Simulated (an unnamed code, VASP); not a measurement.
# Cross-check of CoCl2 between VASP and the unnamed code

Aim: how closely do two programs agree when they are given the same cell, functional and k mesh? The structure shown is the end of the VASP relaxation below.

Program: the unnamed code. Level of theory: plane waves, with VASP 6.6.1 beside it; single point at PBEsol and band structure at PBEsol. Results are calculated unless marked as measured.

## (1) Starting point

The cell holds 3 atoms: 2 Cl and 1 Co. Its edges and angles: a = 3.540 Å, b = 3.540 Å, c = 17.649 Å, α = 90.0°, β = 90.0°, γ = 120.0°. It derives from CoCl2. As first built, before any earlier steps moved the atoms (in the runner's words): kind sheets cut from a layered crystal; sheets 1. Vacuum lies along c.

As a file:

```xyz
3
Lattice="3.5400 0.0000 0.0000 -1.7700 3.0657 0.0000 0.0000 0.0000 17.6487" Properties=species:S:1:pos:R:3
Cl    0.0000    2.0438   10.1042
Cl    1.7700    1.0219    7.5445
Co    0.0000    0.0000    8.8244
```

## (2) VASP: relaxation, PBEsol

This run makes the geometry at which the two programs are then compared.

Lines of VASP's logs that name or quote its potential files are left out.

INCAR

```
SYSTEM = CoCl2
PREC = Normal
ENCUT = 300
EDIFF = 1E-05
NELM = 120
ISMEAR = 0
SIGMA = 0.05
LREAL = .FALSE.
ALGO = Fast
GGA = PS
NBANDS = 19
ISPIN = 2
MAGMOM = 0.6 0.6 2
LMAXMIX = 4
LORBIT = 11
LWAVE = .FALSE.
LCHARG = .FALSE.
KPAR = 2
IBRION = 2
NSW = 40
ISIF = 2
EDIFFG = -0.03
POTIM = 0.4
MAXMIX = 40
IDIPOL = 3
LDIPOL = .TRUE.
DIPOL = 0.5 0.5 0.5
```

POSCAR

```
CoCl2
1.0
    3.5400119550      0.0000000000      0.0000000000
   -1.7700059770      3.0657402820      0.0000000000
    0.0000000000      0.0000000000     17.6487453723
Cl Co
2 1
Direct
    0.3333333330      0.6666666670      0.5750406140
    0.6666666670      0.3333333330      0.4249593860
    0.0000000000      0.0000000000      0.5000000000
```

KPOINTS

```
Automatic mesh
0
Gamma
9 9 1
0 0 0
```

PAW data sets: Cl and Co (PBE family, release 64).

The run is started by

```sh
$ mpirun -np 2 vasp_std
```

Numbers of over 12 decimals in the logs are rounded to 6 here.

The program printed:

```text
[banner, memory and clock lines left out]
running    2 mpi-ranks, on    1 nodes
 distrk:  each k-point on    1 cores,    2 groups
 distr:  one band on    1 cores,    1 groups

 POSCAR found type information on POSCAR ClCo
 POSCAR found :  2 types and       3 ions
|                                                                             |
|               ----> ADVICE to this user running VASP <----                  |
|                                                                             |
|     You enforced a specific xc type in the INCAR file but a different       |
|     [... a line on the potential file left out ...]
|     I HOPE YOU KNOW WHAT YOU ARE DOING!                                     |
|                                                                             |

 LDA part: xc-table for (Slater+PW92), standard interpolation
 POSCAR, INCAR and KPOINTS ok, starting setup
 FFT: planning ... GRIDC
 FFT: planning ... GRID_SOFT
 FFT: planning ... GRID
 WAVECAR not read
 entering main loop
       N       E                     dE             d eps       ncg     rms          rms(c)
DAV:   1     0.149679260574E+03    0.14968E+03   -0.63101E+03   912   0.600E+02
DAV:   2     0.805703458854E+01   -0.14162E+03   -0.13551E+03  1119   0.194E+02
DAV:   3    -0.136791207913E+02   -0.21736E+02   -0.21192E+02  1158   0.779E+01
DAV:   4    -0.142340991512E+02   -0.55498E+00   -0.55414E+00  1170   0.159E+01
DAV:   5    -0.142467673977E+02   -0.12668E-01   -0.12666E-01  1340   0.224E+00    0.145E+01
RMM:   6    -0.135126983695E+02    0.73407E+00   -0.15953E+01   912   0.353E+01    0.187E+01
RMM:   7    -0.128271224036E+02    0.68558E+00   -0.33875E+00   912   0.171E+01    0.679E+00
RMM:   8    -0.129046269932E+02   -0.77505E-01   -0.48959E-01   912   0.451E+00    0.371E+00
RMM:   9    -0.130775216710E+02   -0.17289E+00   -0.27649E-01   914   0.263E+00    0.208E+00
RMM:  10    -0.131770431297E+02   -0.99521E-01   -0.70114E-02   912   0.223E+00    0.126E+00
RMM:  11    -0.131847598979E+02   -0.77168E-02   -0.15922E-02   918   0.858E-01    0.976E-01
RMM:  12    -0.131767838479E+02    0.79760E-02   -0.67632E-03   912   0.610E-01    0.560E-01
RMM:  13    -0.131870102117E+02   -0.10226E-01   -0.63212E-03   912   0.630E-01    0.190E-01
RMM:  14    -0.131929860409E+02   -0.59758E-02   -0.16599E-03   912   0.261E-01    0.950E-02
[...]
RMM:  18    -0.131990863937E+02   -0.83378E-03   -0.80165E-06   606   0.190E-02    0.960E-03
RMM:  19    -0.131992990571E+02   -0.21266E-03   -0.37394E-06   604   0.141E-02    0.542E-03
RMM:  20    -0.131994875603E+02   -0.18850E-03   -0.24127E-06   592   0.955E-03    0.375E-03
RMM:  21    -0.131996911215E+02   -0.20356E-03   -0.19696E-06   517   0.675E-03    0.243E-03
RMM:  22    -0.131998700523E+02   -0.17893E-03   -0.18463E-06   513   0.669E-03    0.189E-03
RMM:  23    -0.131999120694E+02   -0.42017E-04   -0.43477E-07   447   0.516E-03    0.889E-04
RMM:  24    -0.131999292108E+02   -0.17141E-04   -0.17179E-07   367   0.380E-03    0.673E-04
RMM:  25    -0.131999330199E+02   -0.38091E-05   -0.11603E-07   354   0.364E-03
   1 F= -.13199933E+02 E0= -.13196418E+02  d E =-.131999E+02  mag=     3.0000
 curvature:   0.00 expect dE= 0.000E+00 dE for cont linesearch  0.000E+00
 trial: gam= 0.00000 g(F)=  0.817E-02 g(S)=  0.000E+00 ort = 0.000E+00 (trialstep = 0.100E+01)
 search vector abs. value=  0.817E-02
 bond charge predicted
       N       E                     dE             d eps       ncg     rms          rms(c)
DAV:   1    -0.132046718116E+02   -0.47426E-02   -0.56472E-01  1042   0.366E+00    0.454E-01
RMM:   2    -0.132012955709E+02    0.33762E-02   -0.20966E-02   912   0.107E+00    0.298E-01
RMM:   3    -0.132066908075E+02   -0.53952E-02   -0.48167E-03   921   0.539E-01    0.155E-01
RMM:   4    -0.132065660080E+02    0.12480E-03   -0.10750E-03   975   0.228E-01    0.132E-01
RMM:   5    -0.132066266045E+02   -0.60596E-04   -0.14326E-04   907   0.959E-02    0.726E-02
RMM:   6    -0.132068781713E+02   -0.25157E-03   -0.10103E-04   880   0.578E-02    0.291E-02
RMM:   7    -0.132069718471E+02   -0.93676E-04   -0.52844E-05   789   0.402E-02    0.370E-02
RMM:   8    -0.132069709979E+02    0.84922E-06   -0.11126E-05   604   0.237E-02
   2 F= -.13206971E+02 E0= -.13203383E+02  d E =-.703798E-02  mag=     2.9997
 trial-energy change:   -0.007038  1 .order   -0.007022   -0.008175   -0.005869
 step:   3.5461(harm=  3.5461)  dis= 0.04454  next Energy=   -13.214427 (dE=-0.145E-01)
 bond charge predicted
       N       E                     dE             d eps       ncg     rms          rms(c)
DAV:   1    -0.131993071504E+02    0.76647E-02   -0.36725E+00   912   0.937E+00    0.119E+00
RMM:   2    -0.132106793608E+02   -0.11372E-01   -0.12854E-01   912   0.274E+00    0.383E-01
RMM:   3    -0.132134182302E+02   -0.27389E-02   -0.25697E-02   948   0.115E+00    0.869E-02
RMM:   4    -0.132145201020E+02   -0.11019E-02   -0.53247E-03   993   0.512E-01    0.121E-01
RMM:   5    -0.132145813218E+02   -0.61220E-04   -0.70965E-04   997   0.168E-01    0.879E-02
RMM:   6    -0.132145564060E+02    0.24916E-04   -0.70921E-05   787   0.577E-02    0.656E-02
RMM:   7    -0.132145484517E+02    0.79543E-05   -0.17680E-05   661   0.275E-02
   3 F= -.13214548E+02 E0= -.13210694E+02  d E =-.146154E-01  mag=     2.9993
 curvature:  -1.77 expect dE=-0.866E-06 dE for cont linesearch -0.866E-06
 trial: gam=-0.00767 g(F)=  0.489E-06 g(S)=  0.000E+00 ort = 0.632E-04 (trialstep = 0.151E+01)
 search vector abs. value=  0.129E-09
 reached required accuracy - stopping structural energy minimisation
```

From OUTCAR (step 2):

```text
ion  position               nearest neighbor table
   1  0.333  0.667  0.575-   3 2.44   3 2.44   3 2.44
   2  0.667  0.333  0.425-   3 2.44   3 2.44   3 2.44
   3  0.000  0.000  0.500-   1 2.44   2 2.44   1 2.44   2 2.44   2 2.44   1 2.44

  LATTYP: Found a hexagonal cell.
 ALAT       =     3.5400119550
 C/A-ratio  =     4.9855044550

 Subroutine GETGRP returns: Found 12 space group operations
 (whereof 12 operations were pure point group operations)

The static configuration has the point symmetry D_3d.

 Found     12 irreducible k-points:

   k-points           NKPTS =     12   k-points in BZ     NKDIM =     12   number of bands    NBANDS=     19

   dimension x,y,z NGX =    16 NGY =   16 NGZ =   80
   dimension x,y,z NGXF=    32 NGYF=   32 NGZF=  160

   ENCUT  =  300.0 eV  22.05 Ry    4.70 a.u.   5.00  5.00 24.92*2*pi/ulx,y,z

   NELECT =      23.0000    total number of electrons

 k-points in reciprocal lattice and weights: Automatic mesh
   0.00000000  0.00000000  0.00000000       0.012
   0.11111111 -0.00000000  0.00000000       0.074
   0.22222222 -0.00000000  0.00000000       0.074
   0.33333333 -0.00000000  0.00000000       0.074
   0.44444444 -0.00000000  0.00000000       0.074
   0.11111111  0.11111111  0.00000000       0.074
   0.22222222  0.11111111  0.00000000       0.148
   0.33333333  0.11111111  0.00000000       0.148
   0.44444444  0.11111111  0.00000000       0.074
   0.22222222  0.22222222  0.00000000       0.074
   0.33333333  0.22222222  0.00000000       0.148
   0.33333333  0.33333333  0.00000000       0.025

 dipolmoment           0.000000      0.000000     -0.000000 electrons x Angstroem

 average (electrostatic) potential at core
       1 -98.7827       2 -98.7827       3 -91.5824

 E-fermi :  -3.0986

 spin component 1
 k-point     1 :       0.0000    0.0000    0.0000
  band No.  band energies     occupation
    ...
      9      -5.4634      1.00000
     10      -5.3200      1.00000
     11      -5.3200      1.00000
     12      -3.4595      1.00000
     13      -3.4595      1.00000
     14       1.1084      0.00000
     15       2.2091      0.00000
     16       2.9215      0.00000
     17       2.9257      0.00000
     18       3.9086      0.00000
    ...

 k-point     2 :       0.1111   -0.0000    0.0000
  band No.  band energies     occupation
    ...
      9      -5.4185      1.00000
     10      -5.0635      1.00000
     11      -5.0451      1.00000
     12      -3.7651      1.00000
     13      -3.5343      1.00000
     14       1.5520      0.00000
     15       2.6697      0.00000
     16       3.1063      0.00000
     17       3.1430      0.00000
     18       3.9733      0.00000
    ...

 k-point     3 :       0.2222   -0.0000    0.0000
  band No.  band energies     occupation
    ...
      9      -5.4462      1.00000
     10      -5.0034      1.00000
     11      -4.9150      1.00000
     12      -4.1404      1.00000
     13      -3.6377      1.00000
     14       2.4036      0.00000
     15       2.9428      0.00000
     16       3.5239      0.00000
     17       3.8543      0.00000
     18       4.3648      0.00000
    ...

 k-point     4 :       0.3333   -0.0000    0.0000
  band No.  band energies     occupation
    ...
      9      -5.7002      1.00000
     10      -5.0581      1.00000
     11      -5.0304      1.00000
     12      -4.0026      1.00000
     13      -3.6300      1.00000
     14       2.1826      0.00000
     15       3.2400      0.00000
     16       4.2620      0.00000
     17       4.5337      0.00000
     18       5.1775      0.00000
    ...

 k-point     5 :       0.4444   -0.0000    0.0000
  band No.  band energies     occupation
    ...
      9      -5.8771      1.00000
     10      -5.1833      1.00000
     11      -5.1339      1.00000
     12      -3.8081      1.00000
     13      -3.5853      1.00000
     14       1.8299      0.00000
     15       3.2227      0.00000
     16       4.8505      0.00000
     17       5.1800      0.00000
     18       5.9826      0.00000
    ...

 k-point     6 :       0.1111    0.1111    0.0000
  band No.  band energies     occupation
    ...
      9      -5.3925      1.00000
     10      -5.0215      1.00000
     11      -4.8882      1.00000
     12      -4.0165      1.00000
     13      -3.7205      1.00000
     14       2.2270      0.00000
     15       3.1613      0.00000
     16       3.3485      0.00000
     17       3.7420      0.00000
     18       3.9902      0.00000
    ...

  Total       -1.4300466     -1.4300466     -0.1368749     -0.0000000      0.0000000     -0.0000000
  in kB      -11.9620844    -11.9620843     -1.1449343     -0.0000000      0.0000000     -0.0000000
  external PRESSURE =      -8.3563677 kB  Pullay stress =       0.0000000 kB

  energy-cutoff  :      300.00
  volume of cell :      191.54
      direct lattice vectors                 reciprocal lattice vectors
     3.540011955  0.000000000  0.000000000     0.282484922  0.163092746  0.000000000
    -1.770005977  3.065740282  0.000000000     0.000000000  0.326185491  0.000000000
     0.000000000  0.000000000 17.648745372     0.000000000  0.000000000  0.056661251

 POSITION                                       TOTAL-FORCE (eV/Angst)
 -----------------------------------------------------------------------------------
     -0.00000      2.04383     10.10421         0.000000      0.000000     -0.002516
      1.77001      1.02191      7.54454         0.000000      0.000000      0.002516
      0.00000      0.00000      8.82437        -0.000000     -0.000000      0.000000
 -----------------------------------------------------------------------------------
    total drift:                               -0.000000     -0.000000     -0.000000

  FREE ENERGIE OF THE ION-ELECTRON SYSTEM (eV)
  ---------------------------------------------------
  free  energy   TOTEN  =       -13.2145484517 eV

  energy  without entropy=      -13.2068400695  energy(sigma->0) =      -13.21069426

 reached required accuracy - stopping structural energy minimisation

 vacuum level on the upper side and lower side of the slab         2.543         2.543

 total charge
# of ion       s       p       d       tot
------------------------------------------
    1        1.591   3.483   0.000   5.075
    2        1.591   3.483   0.000   5.075
    3        0.308   0.344   7.114   7.765
--------------------------------------------------
tot          3.490   7.311   7.114  17.915

 magnetization (x)
# of ion       s       p       d       tot
------------------------------------------
    1        0.010   0.182   0.000   0.192
    2        0.010   0.182   0.000   0.192
    3        0.009   0.009   2.458   2.476
--------------------------------------------------
tot          0.030   0.372   2.458   2.860

[... 6 further parts left out ...]
```

The magnetic state follows from one typed start and may not be the lowest.

[end of part 1 of 2]

[Lines on the potential files, build, host, timing and source positions are cut from VASP's logs without a mark.]

[Logs are printed without paths, hosts, clocks, repeated set-up lines and the standing remarks that a program may print on its own settings, such as how far it seeks lower states.]

[Hosts, paths, dates, database ids (printed as entryN), source tags and the programs' standing remarks are cut or masked in the printed files.]
